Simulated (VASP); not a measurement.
# SmPd2 (I4/mmm) in VASP: runs at scaled volumes

Single points of SmPd2 at other volumes, in PBE.

Everything below comes from runs of VASP 6.6.1. Logs are shortened: lines on timing, memory, paths and dates and some standing lists are left out, and cuts for length are marked.

### 1 The undisturbed crystal

It takes space group I4/mmm (No. 139, tetragonal). The conventional cell has a = 3.947 Å, b = 3.947 Å, c = 8.738 Å, α = 90.00°, β = 90.00°, γ = 90.00°. Sm (site symmetry 4/mmm) is surrounded by 8 Pd at 2.94 Å. Pd (site symmetry -4m2) is surrounded by 4 Pd at 2.79 Å and 4 Sm at 2.94 Å.

The cell comes from a database or a generator and needn't be the stable form of this composition.

### 2 Equation of state, PBE, collinear spin, ferromagnetic start, 21.33 Å³/atom (volume scaled by 0.94)

Input file INCAR:

```
SYSTEM = SmPd2
PREC = Accurate
ENCUT = 520
EDIFF = 1E-7
ISMEAR = -1
SIGMA = 0.05
LREAL = .FALSE.
LASPH = .TRUE.
NELM = 120
ALGO = Normal
ISIF = 2
LWAVE = .FALSE.
LCHARG = .FALSE.
ISPIN = 2
MAGMOM = 5 0 0
LORBIT = 11
LMAXMIX = 6
GGA = PE
NBANDS = 29
```

Input file KPOINTS:

```
Automatic mesh
0
G
  10 10 10
  0 0 0
```

Input file POSCAR:

```
SmPd2
1.0
   -1.9334345720      1.9334345720      4.2798881167
    1.9334345720     -1.9334345720      4.2798881167
    1.9334345720      1.9334345720     -4.2798881167
Sm Pd
1 2
Direct
    0.0000000000      0.0000000000      0.0000000000
    0.2500000000      0.7500000000      0.5000000000
    0.7500000000      0.2500000000      0.5000000000
```

Potentials or basis: VASP PAW PBE potentials, release 64 (Sm, Pd).

Started as:

```
$ cat potpaw_PBE.64/Sm/POTCAR potpaw_PBE.64/Pd/POTCAR > POTCAR
$ mpirun -np 1 vasp_std > vasp.out
```

OUTCAR:

```text
SYSTEM = SmPd2
   PREC = Accurate
   ENCUT = 520
   EDIFF = 1E-7
   ISMEAR = -1
   LREAL = .FALSE.
   LASPH = .TRUE.
   NELM = 120
   ISIF = 2
   ISPIN = 2
   LORBIT = 11
   GGA = PE

 Found    102 irreducible k-points:

 Following reciprocal coordinates:
            Coordinates               Weight
  0.000000  0.000000  0.000000      1.000000
  0.100000  0.000000 -0.000000      8.000000
  0.200000  0.000000 -0.000000      8.000000
  0.300000 -0.000000  0.000000      8.000000
  0.400000 -0.000000  0.000000      8.000000
  0.500000  0.000000  0.000000      4.000000
   k-points           NKPTS =    102   k-points in BZ     NKDIM =    102   number of bands    NBANDS=     29
   number of dos      NEDOS =    301   number of ions     NIONS =      3
   total plane-waves  NPLWV =  64000
   dimension x,y,z NGX =    40 NGY =   40 NGZ =   40
   dimension x,y,z NGXF=    80 NGYF=   80 NGZF=   80
   ions per type =               1   2
   NGX,Y,Z   is equivalent  to a cutoff of  13.09, 13.09, 13.09 a.u.
   NGXF,Y,Z  is equivalent  to a cutoff of  26.19, 26.19, 26.19 a.u.
 SYSTEM =  SmPd2
   PREC   = accura    normal or accurate (medium, high low for compatibility)
   ISTART =      0    job   : 0-new  1-cont  2-samecut
   ICHARG =      2    charge: 1-file 2-atom 10-const
   ISPIN  =      2    spin polarized calculation?
   LNONCOLLINEAR =      F non collinear calculations
   LSORBIT =      F    spin-orbit coupling
   LASPH  =      T    aspherical Exc in radial PAW
   ENCUT  =  520.0 eV  38.22 Ry    6.18 a.u.   9.44  9.44  9.44*2*pi/ulx,y,z
   NELM   =    120;   NELMIN=  2; NELMDL= -5     # of ELM steps
   EDIFF  = 0.1E-06   stopping-criterion for ELM
   LREAL  =      F    real-space projection
   EDIFFG = 0.1E-05   stopping-criterion for IOM
   NSW    =      0    number of steps for IOM
   IBRION =     -1    ionic relax: 0-MD 1-quasi-New 2-CG
   NFREE  =      0    steps in history (QN), initial steepest desc. (CG)
   ISIF   =      2    stress and relaxation
   ISYM   =      2    0-nonsym 1-usesym 2-fastsym
   POTIM  = 0.5000    time-step for ionic-motion
   TEBEG  =    0.0;   TEEND  =   0.0 temperature during run
   PSTRESS=    0.0 pullay stress
   NELECT =      36.0000    total number of electrons
   NUPDOWN=      -1.0000    fix difference up-down
   EMIN   =  10.00;   EMAX   =-10.00  energy-range for DOS
   EFERMI =   0.00;   METHOD = LEGACY
   ISMEAR =    -1;   SIGMA  =   0.05  broadening in eV -4-tet -1-fermi 0-gaus
   EFERMI_NEDOS =   21; number of points for ismear=-14 and -15
   IALGO  =     38    algorithm
   IMIX   =      4    mixing-type and parameters
     AMIX     =   0.40;   BMIX     =  1.00
     AMIX_MAG =   1.60;   BMIX_MAG =  1.00
  volume/ion in A,a.u.               =      21.33       143.95
  Fermi-wavevector in a.u.,A,eV,Ry     =   1.351425  2.553823 24.848986  1.826349
  Thomas-Fermi vector in A             =   2.478848
   LORBIT       =     11    0 simple, 1 ext, 2 COOP (PROOUT), +10 PAW based schemes
   GGA     = PE    functional components
   LHFCALC =     F    Hartree Fock is set to
   AEXX    =    0.0000 exact exchange contribution
   IVDW    =     0    specifies the selected vdW correction
   LEPSILON=     F    determine dielectric tensor
   LRPA    =     F    only Hartree local field effects (RPA)
 spin polarized calculation
  energy-cutoff  :      520.00
  volume of cell :       64.00
 maximum number of plane-waves:      1748
 NGX is ok and might be reduce to    40
   NGX = 19   NGY = 19   NGZ = 19

 number of electron      36.0000001 magnetization       5.5732120

 Free energy of the ion-electron system (eV)
  ---------------------------------------------------
  ext. energy  EPLUGINS =         0.00000000
  ---------------------------------------------------
  free energy    TOTEN  =       -20.96129539 eV

  energy without entropy =      -20.87173923  energy(sigma->0) =      -20.91651731

 E-fermi :   6.0045     XC(G=0): -11.2021

 val. band max:        6.0037562930   @ k =  -0.1000   0.4000   0.1000
 cond. band min:       6.0059140733   @ k =   0.4000   0.4000   0.0000
 fundamental gap:      0.0021577803
 Fermi energy:         6.0045420678

 spin component 1

 k-point     1 :       0.0000    0.0000    0.0000
  band No.  band energies     occupation
      1     -33.8147      1.00000
      2     -13.4765      1.00000
      3     -13.3337      1.00000
      4     -13.3337      1.00000
      5       0.3145      1.00000
      6       1.6055      1.00000
[... 21 lines left out ...]
     28      11.0726      0.00000
     29      15.8922      0.00000

 k-point     2 :       0.1000    0.0000   -0.0000
  band No.  band energies     occupation
      1     -33.8130      1.00000
      2     -13.4776      1.00000
      3     -13.3631      1.00000
      4     -13.3303      1.00000
      5       0.4741      1.00000
      6       1.6726      1.00000
[... 21 lines left out ...]
     28      10.8793      0.00000
     29      15.8350      0.00000

 k-point     3 :       0.2000    0.0000   -0.0000
  band No.  band energies     occupation
      1     -33.8086      1.00000
      2     -13.4813      1.00000
      3     -13.4378      1.00000
      4     -13.3215      1.00000
      5       0.9211      1.00000
      6       1.8722      1.00000
[... 21 lines left out ...]
     28      10.7626      0.00000
     29      14.7942      0.00000

 k-point     4 :       0.3000   -0.0000    0.0000
  band No.  band energies     occupation
      1     -33.8031      1.00000
      2     -13.5333      1.00000
      3     -13.4800      1.00000
      4     -13.3105      1.00000
      5       1.5546      1.00000
      6       2.1987      1.00000
[... 21 lines left out ...]
     28      10.6217      0.00000
     29      13.7400      0.00000

 k-point     5 :       0.4000   -0.0000    0.0000
  band No.  band energies     occupation
      1     -33.7986      1.00000
      2     -13.6045      1.00000
      3     -13.4830      1.00000
      4     -13.3016      1.00000
      5       2.1661      1.00000
      6       2.5112      1.00000
[... 21 lines left out ...]
     28      10.8948      0.00000
     29      12.8198      0.00000

 k-point     6 :       0.5000    0.0000    0.0000
  band No.  band energies     occupation
      1     -33.7969      1.00000
      2     -13.6315      1.00000
      3     -13.4838      1.00000
      4     -13.2982      1.00000
      5       2.4041      1.00000
      6       2.6596      1.00000
[... 21 lines left out ...]
     28      11.0997      0.00000
     29      12.2959      0.00000

 [... further k-points ...]

 spin component 2

 k-point     1 :       0.0000    0.0000    0.0000
  band No.  band energies     occupation
      1     -31.3087      1.00000
      2     -11.7275      1.00000
      3     -11.5017      1.00000
      4     -11.5017      1.00000
      5       0.4859      1.00000
      6       1.5804      1.00000
[... 21 lines left out ...]
     28      12.0101      0.00000
     29      16.1958      0.00000

 k-point     2 :       0.1000    0.0000   -0.0000
  band No.  band energies     occupation
      1     -31.3065      1.00000
      2     -11.7291      1.00000
      3     -11.5376      1.00000
      4     -11.4973      1.00000
      5       0.6432      1.00000
      6       1.6484      1.00000
[... 21 lines left out ...]
     28      11.7959      0.00000
     29      16.2965      0.00000

 k-point     3 :       0.2000    0.0000   -0.0000
  band No.  band energies     occupation
      1     -31.3009      1.00000
      2     -11.7338      1.00000
      3     -11.6290      1.00000
      4     -11.4859      1.00000
      5       1.0797      1.00000
      6       1.8508      1.00000
[... 21 lines left out ...]
     28      11.3678      0.00000
     29      15.3744      0.00000

 k-point     4 :       0.3000   -0.0000    0.0000
  band No.  band energies     occupation
      1     -31.2940      1.00000
      2     -11.7554      1.00000
      3     -11.7219      1.00000
      4     -11.4718      1.00000
      5       1.6866      1.00000
      6       2.1822      1.00000
[... 21 lines left out ...]
     28      11.2472      0.00000
     29      14.4218      0.00000

 k-point     5 :       0.4000   -0.0000    0.0000
  band No.  band energies     occupation
      1     -31.2884      1.00000
      2     -11.8315      1.00000
      3     -11.7353      1.00000
      4     -11.4603      1.00000
      5       2.2576      1.00000
      6       2.6156      1.00000
[... 21 lines left out ...]
     28      11.6214      0.00000
     29      13.6632      0.00000

 k-point     6 :       0.5000    0.0000    0.0000
  band No.  band energies     occupation
      1     -31.2862      1.00000
      2     -11.8632      1.00000
      3     -11.7370      1.00000
      4     -11.4559      1.00000
      5       2.4807      1.00000
      6       2.8430      1.00000
[... 21 lines left out ...]
     28      11.8435      0.00000
     29      13.2734      0.00000

 [... further k-points ...]

------------------------ aborting loop because EDIFF is reached ----------------------------------------

  FORCE on cell =-STRESS in cart. coord.  units (eV):
  Direction    XX          YY          ZZ          XY          YZ          ZX
  --------------------------------------------------------------------------------------
  -------------------------------------------------------------------------------------
  Total        2.4290006      2.4290006      3.8267943      0.0000000      0.0000000      0.0000000
  in kB       60.8116562     60.8116562     95.8063584      0.0000000      0.0000000      0.0000000
  external PRESSURE =      72.4765570 kB  Pullay stress =       0.0000000 kB

 VOLUME and BASIS-vectors are now :
 -----------------------------------------------------------------------------
  energy-cutoff  :      520.00
  volume of cell :       64.00
      direct lattice vectors                 reciprocal lattice vectors
    -1.933434572  1.933434572  4.279888117     0.000000000  0.258607148  0.116825484
     1.933434572 -1.933434572  4.279888117     0.258607148  0.000000000  0.116825484
     1.933434572  1.933434572 -4.279888117     0.258607148  0.258607148  0.000000000

 POSITION                                       TOTAL-FORCE (eV/Angst)
 -----------------------------------------------------------------------------------
      0.00000      0.00000      0.00000         0.000000      0.000000     -0.000000
      1.93343     -0.00000      2.13994         0.000000      0.000000      0.000000
     -0.00000      1.93343      2.13994        -0.000000     -0.000000     -0.000000
 -----------------------------------------------------------------------------------
    total drift:                                0.000000     -0.000000     -0.000000

  FREE ENERGIE OF THE ION-ELECTRON SYSTEM (eV)
  ---------------------------------------------------
  free  energy   TOTEN  =       -20.9612953889 eV

  energy  without entropy=      -20.8717392285  energy(sigma->0) =      -20.91651731

 total charge

# of ion       s       p       d       f       tot
--------------------------------------------------
    1        2.069   5.647   0.518   5.446  13.681
    2        0.582   0.323   8.615   0.000   9.521
    3        0.582   0.323   8.615   0.000   9.521
--------------------------------------------------
tot          3.234   6.294  17.749   5.446  32.723

 magnetization (x)

# of ion       s       p       d       f       tot
--------------------------------------------------
    1       -0.009  -0.080   0.090   5.351   5.351
    2        0.004   0.023  -0.077   0.000  -0.050
    3        0.004   0.023  -0.077   0.000  -0.050
--------------------------------------------------
tot         -0.001  -0.033  -0.064   5.351   5.252
```

Run time: 44 min. Hardware: 1 thread of Intel Xeon Platinum 8488C (Sapphire Rapids), shared host; peak memory 0.55 GiB.

Results:

* Free energy: -20.9613 eV
* Pressure: 7.2 GPa
* Band gap on the k mesh: none (metal or under the smearing width)
* Net moment: 5.57 μB per cell
* Site moments: Sm +5.35; Pd -0.05 μB
* Valence electrons inside the program's atomic spheres: Sm 13.68; Pd 9.52

Caveat: the magnetic or orbital state may not be the lowest; spin-orbit coupling is left out, which moves the levels of the heavy elements; without U or exact exchange the f levels are misplaced, which can close gaps and shift moments and volumes.
